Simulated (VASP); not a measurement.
# Rb2LiGaF6 (Fm-3m) in VASP: single point with PBEsol

Aim: the single point of Rb2LiGaF6 with PBEsol.

Program: VASP 6.6.1. These are calculated values, not measurements. Logs are shortened: lines on timing, memory, paths and dates and some standing lists are left out, and cuts for length are marked.

### 1 The cell of the first run

The structure is cubic, space group Fm-3m (No. 225). The conventional cell has a = 8.330 Å, b = 8.330 Å, c = 8.330 Å, α = 90.00°, β = 90.00°, γ = 90.00°. Within 3.9 Å of Rb (site symmetry -43m) lie 12 F at 2.95 Å and 4 Li at 3.61 Å and 4 Ga at 3.61 Å. Within 2.9 Å of Li (site symmetry m-3m) lie 6 F at 2.22 Å. Ga (site symmetry m-3m) has 6 F at 1.95 Å within 2.6 Å. F (site symmetry 4mm) has 1 Ga at 1.95 Å and 1 Li at 2.22 Å within 2.6 Å.

### 2 Single point, PBEsol

INCAR reads:

```
ALGO = Normal ; EDIFF = 1E-6
ENCUT = 520 ; GGA = PS
ISIF = 2 ; ISMEAR = 0
LASPH = T ; LCHARG = F
LREAL = F ; LWAVE = F
NBANDS = 49 ; NELM = 60
PREC = Accurate ; SIGMA = 0.01
```

KPOINTS reads:

```
k-points
0
Gamma
  4 4 4
```

POSCAR reads:

```
Rb2LiGaF6
1.0
    0.0000000000      4.1650190000      4.1650190000
    4.1650190000      0.0000000000      4.1650190000
    4.1650190000      4.1650190000      0.0000000000
Rb Li Ga F
2 1 1 6
Direct
    0.2500000000      0.2500000000      0.2500000000
    0.7500000000      0.7500000000      0.7500000000
    0.5000000000      0.5000000000      0.5000000000
    0.0000000000      0.0000000000      0.0000000000
    0.2337950000      0.2337950000      0.7662050000
    0.2337950000      0.7662050000      0.7662050000
    0.7662050000      0.7662050000      0.2337950000
    0.2337950000      0.7662050000      0.2337950000
    0.7662050000      0.2337950000      0.7662050000
    0.7662050000      0.2337950000      0.2337950000
```

Potentials or basis: VASP PAW PBE potentials, release 64 (Rb_sv, Li_sv, Ga_d, F).

The run is started by

```console
$ cat potpaw_PBE.64/Rb_sv/POTCAR potpaw_PBE.64/Li_sv/POTCAR potpaw_PBE.64/Ga_d/POTCAR potpaw_PBE.64/F/POTCAR > POTCAR
$ mpirun -np 1 vasp_std > vasp.out
```

OUTCAR:

```text
EDIFF = 1E-6
   ENCUT = 520
   GGA = PS
   ISIF = 2
   ISMEAR = 0
   LASPH = T
   LREAL = F
   NELM = 60
   PREC = Accurate

 ion  position               nearest neighbor table
   1  0.250  0.250  0.250-   7 2.95   7 2.95   5 2.95   5 2.95   9 2.95   8 2.95  10 2.95   6 2.95
                             9 2.95   6 2.95   8 2.95  10 2.95   4 3.61   4 3.61   4 3.61   3 3.61
   2  0.750  0.750  0.750-   7 2.95   7 2.95   5 2.95   5 2.95   8 2.95  10 2.95   9 2.95   9 2.95
                            10 2.95   6 2.95   6 2.95   8 2.95   3 3.61   3 3.61   4 3.61   3 3.61
   3  0.500  0.500  0.500-   5 2.22   6 2.22   7 2.22   8 2.22   9 2.22  10 2.22   1 3.61   1 3.61
                             1 3.61   2 3.61   2 3.61   2 3.61   2 3.61   1 3.61
   4  0.000  0.000  0.000-   5 1.95   6 1.95   7 1.95   8 1.95   9 1.95  10 1.95   2 3.61   2 3.61
                             2 3.61   1 3.61   1 3.61   1 3.61   2 3.61   1 3.61
   5  0.234  0.234  0.766-   4 1.95   3 2.22   1 2.95   2 2.95   2 2.95   1 2.95
   6  0.234  0.766  0.766-   4 1.95   3 2.22   2 2.95   2 2.95   1 2.95   1 2.95
   7  0.766  0.766  0.234-   4 1.95   3 2.22   2 2.95   2 2.95   1 2.95   1 2.95
   8  0.234  0.766  0.234-   4 1.95   3 2.22   1 2.95   2 2.95   2 2.95   1 2.95
   9  0.766  0.234  0.766-   4 1.95   3 2.22   2 2.95   2 2.95   1 2.95   1 2.95
  10  0.766  0.234  0.234-   4 1.95   3 2.22   1 2.95   2 2.95   2 2.95   1 2.95

  LATTYP: Found a face centered cubic cell.
 ALAT       =     8.3300380000

  Lattice vectors:

 A1 = (   0.0000000000,   4.1650190000,   4.1650190000)
 A2 = (   4.1650190000,   0.0000000000,   4.1650190000)
 A3 = (   4.1650190000,   4.1650190000,   0.0000000000)

Analysis of symmetry for initial positions (statically):
=====================================================================
 Subroutine PRICEL returns:
 Original cell was already a primitive cell.

 Routine SETGRP: Setting up the symmetry group for a
 face centered cubic supercell.

 Subroutine GETGRP returns: Found 48 space group operations
 (whereof 48 operations were pure point group operations)
 out of a pool of 48 trial point group operations.

The static configuration has the point symmetry O_h .

Analysis of symmetry for dynamics (positions and initial velocities):
=====================================================================
 Subroutine PRICEL returns:
 Original cell was already a primitive cell.

 Routine SETGRP: Setting up the symmetry group for a
 face centered cubic supercell.

 Subroutine GETGRP returns: Found 48 space group operations
 (whereof 48 operations were pure point group operations)
 out of a pool of 48 trial point group operations.

The dynamic configuration has the point symmetry O_h .

 Subroutine INISYM returns: Found 48 space group operations
 (whereof 48 operations are pure point group operations),
 and found     1 'primitive' translations

----------------------------------------------------------------------------------------

                                     Primitive cell

  volume of cell :     144.5044

  direct lattice vectors                    reciprocal lattice vectors
     0.000000000  4.165019000  4.165019000    -0.120047472  0.120047472  0.120047472
     4.165019000  0.000000000  4.165019000     0.120047472 -0.120047472  0.120047472
     4.165019000  4.165019000  0.000000000     0.120047472  0.120047472 -0.120047472

  length of vectors
     5.890226357  5.890226357  5.890226357     0.207928320  0.207928320  0.207928320

  position of ions in fractional coordinates (direct lattice)
     0.250000000  0.250000000  0.250000000
     0.750000000  0.750000000  0.750000000
     0.500000000  0.500000000  0.500000000
     0.000000000  0.000000000  0.000000000
     0.233795000  0.233795000  0.766205000
     0.233795000  0.766205000  0.766205000
     0.766205000  0.766205000  0.233795000
     0.233795000  0.766205000  0.233795000
     0.766205000  0.233795000  0.766205000
     0.766205000  0.233795000  0.233795000

  ion indices of the primitive-cell ions
   primitive index   ion index
                 1           1
                 2           2
                 3           3
                 4           4
                 5           5
                 6           6
                 7           7
                 8           8
                 9           9
                10          10

----------------------------------------------------------------------------------------

 KPOINTS: k-points

Automatic generation of k-mesh.
 Grid dimensions read from file:
 generate k-points for:    4    4    4

 Generating k-lattice:

  Cartesian coordinates                     Fractional coordinates (reciprocal lattice)
    -0.030011868  0.030011868  0.030011868     0.250000000  0.000000000  0.000000000
     0.030011868 -0.030011868  0.030011868     0.000000000  0.250000000  0.000000000
     0.030011868  0.030011868 -0.030011868     0.000000000  0.000000000  0.250000000

  Length of vectors
     0.051982080  0.051982080  0.051982080

  Shift w.r.t. Gamma in fractional coordinates (k-lattice)
     0.000000000  0.000000000  0.000000000

 Subroutine IBZKPT returns following result:
 ===========================================

 Found      8 irreducible k-points:

 Following reciprocal coordinates:
            Coordinates               Weight
  0.000000  0.000000  0.000000      1.000000
  0.250000  0.000000  0.000000      8.000000
  0.500000  0.000000  0.000000      4.000000
  0.250000  0.250000  0.000000      6.000000
  0.500000  0.250000  0.000000     24.000000
 -0.250000  0.250000  0.000000     12.000000
  0.500000  0.500000  0.000000      3.000000
 -0.250000  0.500000  0.250000      6.000000
   k-points           NKPTS =      8   k-points in BZ     NKDIM =      8   number of bands    NBANDS=     49
   number of dos      NEDOS =    301   number of ions     NIONS =     10
   total plane-waves  NPLWV = 110592
   dimension x,y,z NGX =    48 NGY =   48 NGZ =   48
   dimension x,y,z NGXF=    96 NGYF=   96 NGZF=   96
   ions per type =               2   1   1   6
   NGX,Y,Z   is equivalent  to a cutoff of  13.55, 13.55, 13.55 a.u.
   NGXF,Y,Z  is equivalent  to a cutoff of  27.10, 27.10, 27.10 a.u.
 SYSTEM =  unknown system
   PREC   = accura    normal or accurate (medium, high low for compatibility)
   ISTART =      0    job   : 0-new  1-cont  2-samecut
   ICHARG =      2    charge: 1-file 2-atom 10-const
   ISPIN  =      1    spin polarized calculation?
   LNONCOLLINEAR =      F non collinear calculations
   LSORBIT =      F    spin-orbit coupling
   LASPH  =      T    aspherical Exc in radial PAW
   ENCUT  =  520.0 eV  38.22 Ry    6.18 a.u.  10.95 10.95 10.95*2*pi/ulx,y,z
   NELM   =     60;   NELMIN=  2; NELMDL= -5     # of ELM steps
   EDIFF  = 0.1E-05   stopping-criterion for ELM
   LREAL  =      F    real-space projection
   EDIFFG = 0.1E-04   stopping-criterion for IOM
   NSW    =      0    number of steps for IOM
   IBRION =     -1    ionic relax: 0-MD 1-quasi-New 2-CG
   NFREE  =      0    steps in history (QN), initial steepest desc. (CG)
   ISIF   =      2    stress and relaxation
   ISYM   =      2    0-nonsym 1-usesym 2-fastsym
   POTIM  = 0.5000    time-step for ionic-motion
   TEBEG  =    0.0;   TEEND  =   0.0 temperature during run
   PSTRESS=    0.0 pullay stress
   NELECT =      76.0000    total number of electrons
   NUPDOWN=      -1.0000    fix difference up-down
   EMIN   =  10.00;   EMAX   =-10.00  energy-range for DOS
   EFERMI =   0.00;   METHOD = LEGACY
   ISMEAR =     0;   SIGMA  =   0.01  broadening in eV -4-tet -1-fermi 0-gaus
   EFERMI_NEDOS =   21; number of points for ismear=-14 and -15
   IALGO  =     38    algorithm
   IMIX   =      4    mixing-type and parameters
     AMIX     =   0.40;   BMIX     =  1.00
     AMIX_MAG =   1.60;   BMIX_MAG =  1.00
  volume/ion in A,a.u.               =      14.45        97.52
  Fermi-wavevector in a.u.,A,eV,Ry     =   1.321455  2.497188 23.759082  1.746243
  Thomas-Fermi vector in A             =   2.451208
   LORBIT       =      0    0 simple, 1 ext, 2 COOP (PROOUT), +10 PAW based schemes
   GGA     = PS    functional components
   LHFCALC =     F    Hartree Fock is set to
   AEXX    =    0.0000 exact exchange contribution
   IVDW    =     0    specifies the selected vdW correction
   LEPSILON=     F    determine dielectric tensor
   LRPA    =     F    only Hartree local field effects (RPA)
 non-spin polarized calculation
 Gauss-broadening in eV      SIGMA  =   0.01
  energy-cutoff  :      520.00
  volume of cell :      144.50
 maximum number of plane-waves:      3897
 NGX is ok and might be reduce to    48
   NGX = 21   NGY = 21   NGZ = 21

 number of electron      75.9999964 magnetization

 Free energy of the ion-electron system (eV)
  ---------------------------------------------------
  ext. energy  EPLUGINS =         0.00000000
  ---------------------------------------------------
  free energy    TOTEN  =       -47.43026593 eV

  energy without entropy =      -47.43026593  energy(sigma->0) =      -47.43026593

 E-fermi :  -1.8881     XC(G=0):  -9.6088

 val. band max:       -2.0809990846   @ k =   0.0000   0.0000   0.0000
 cond. band min:       3.7699006842   @ k =   0.0000   0.0000   0.0000
 fundamental gap:      5.8508997688
 Fermi energy:        -1.8880914571

 k-point     1 :       0.0000    0.0000    0.0000
  band No.  band energies     occupation
      1     -43.4984      2.00000
      2     -24.1509      2.00000
      3     -24.0040      2.00000
      4     -22.0077      2.00000
      5     -21.5863      2.00000
      6     -21.5863      2.00000
[... 41 lines left out ...]
     48      10.4643      0.00000
     49      12.2359      0.00000

 k-point     2 :       0.2500    0.0000    0.0000
  band No.  band energies     occupation
      1     -43.4985      2.00000
      2     -24.1183      2.00000
      3     -24.0147      2.00000
      4     -22.0214      2.00000
      5     -21.6163      2.00000
      6     -21.5725      2.00000
[... 41 lines left out ...]
     48      10.4477      0.00000
     49      11.1025      0.00000

 k-point     3 :       0.5000    0.0000    0.0000
  band No.  band energies     occupation
      1     -43.4984      2.00000
      2     -24.0572      2.00000
      3     -24.0535      2.00000
      4     -22.0356      2.00000
      5     -21.6457      2.00000
      6     -21.5486      2.00000
[... 41 lines left out ...]
     48      10.1579      0.00000
     49      10.1776      0.00000

 k-point     4 :       0.2500    0.2500    0.0000
  band No.  band energies     occupation
      1     -43.4985      2.00000
      2     -24.1109      2.00000
      3     -24.0143      2.00000
      4     -22.0261      2.00000
      5     -21.5926      2.00000
      6     -21.5926      2.00000
[... 41 lines left out ...]
     48      10.3707      0.00000
     49      10.7763      0.00000

 k-point     5 :       0.5000    0.2500    0.0000
  band No.  band energies     occupation
      1     -43.4985      2.00000
      2     -24.0676      2.00000
      3     -24.0346      2.00000
      4     -22.0401      2.00000
      5     -21.6341      2.00000
      6     -21.5802      2.00000
[... 41 lines left out ...]
     48      10.4974      0.00000
     49      10.7281      0.00000

 k-point     6 :      -0.2500    0.2500    0.0000
  band No.  band energies     occupation
      1     -43.4985      2.00000
      2     -24.0795      2.00000
      3     -24.0307      2.00000
      4     -22.0350      2.00000
      5     -21.6331      2.00000
      6     -21.5852      2.00000
[... 41 lines left out ...]
     48      10.4546      0.00000
     49      10.6926      0.00000

 k-point     7 :       0.5000    0.5000    0.0000
  band No.  band energies     occupation
      1     -43.4985      2.00000
      2     -24.0690      2.00000
      3     -24.0245      2.00000
      4     -22.0463      2.00000
      5     -21.5986      2.00000
      6     -21.5986      2.00000
[... 41 lines left out ...]
     48      10.8394      0.00000
     49      10.8618      0.00000

 k-point     8 :      -0.2500    0.5000    0.2500
  band No.  band energies     occupation
      1     -43.4985      2.00000
      2     -24.0470      2.00000
      3     -24.0470      2.00000
      4     -22.0444      2.00000
      5     -21.6385      2.00000
      6     -21.5781      2.00000
[... 41 lines left out ...]
     48      10.4964      0.00000
     49      10.7485      0.00000

------------------------ aborting loop because EDIFF is reached ----------------------------------------

  FORCE on cell =-STRESS in cart. coord.  units (eV):
  Direction    XX          YY          ZZ          XY          YZ          ZX
  --------------------------------------------------------------------------------------
  -------------------------------------------------------------------------------------
  Total       -3.0152547     -3.0152547     -3.0152547     -0.0000000      0.0000000      0.0000000
  in kB      -33.4313278    -33.4313278    -33.4313278     -0.0000000      0.0000000      0.0000000
  external PRESSURE =     -33.4313278 kB  Pullay stress =       0.0000000 kB

 VOLUME and BASIS-vectors are now :
 -----------------------------------------------------------------------------
  energy-cutoff  :      520.00
  volume of cell :      144.50
      direct lattice vectors                 reciprocal lattice vectors
     0.000000000  4.165019000  4.165019000    -0.120047472  0.120047472  0.120047472
     4.165019000  0.000000000  4.165019000     0.120047472 -0.120047472  0.120047472
     4.165019000  4.165019000  0.000000000     0.120047472  0.120047472 -0.120047472

 POSITION                                       TOTAL-FORCE (eV/Angst)
 -----------------------------------------------------------------------------------
      2.08251      2.08251      2.08251        -0.000000      0.000000      0.000000
      6.24753      6.24753      6.24753         0.000000      0.000000      0.000000
      4.16502      4.16502      4.16502        -0.000000     -0.000000      0.000000
      0.00000      0.00000      0.00000         0.000000      0.000000      0.000000
      4.16502      4.16502      1.94752         0.000000      0.000000     -0.208855
      6.38252      4.16502      4.16502         0.208855      0.000000      0.000000
      4.16502      4.16502      6.38252         0.000000      0.000000      0.208855
      4.16502      1.94752      4.16502         0.000000     -0.208855      0.000000
      4.16502      6.38252      4.16502         0.000000      0.208855      0.000000
      1.94752      4.16502      4.16502        -0.208855      0.000000      0.000000
 -----------------------------------------------------------------------------------
    total drift:                                0.000000      0.000000      0.000000

  FREE ENERGIE OF THE ION-ELECTRON SYSTEM (eV)
  ---------------------------------------------------
  free  energy   TOTEN  =       -47.4302659261 eV

  energy  without entropy=      -47.4302659261  energy(sigma->0) =      -47.43026593
```

It took 3.6 min on 1 thread of AMD EPYC 7R13, shared host; peak memory 0.31 GiB.

Results:

- Free energy: -47.4303 eV
- Largest force: 0.209 eV/Å
- Band gap on the k mesh: 5.85 eV, direct

Forces on the atoms (eV/Å):
```
Rb   0.000  0.000  0.000
Rb   0.000  0.000  0.000
Li   0.000  0.000  0.000
Ga   0.000  0.000  0.000
F    0.000  0.000 -0.209
F    0.209  0.000  0.000
F    0.000  0.000  0.209
F    0.000 -0.209  0.000
F    0.000  0.209  0.000
F   -0.209  0.000  0.000
```

Caveat: the cutoff is under 1.25 times the usual one of these potentials, so pressure, stress and relaxed cells hold a basis-set (Pulay) error; the PAW data sets were made with another functional, which shifts forces and pressure a little. PBEsol gaps usually lie below the measured ones, often by a third to a half.
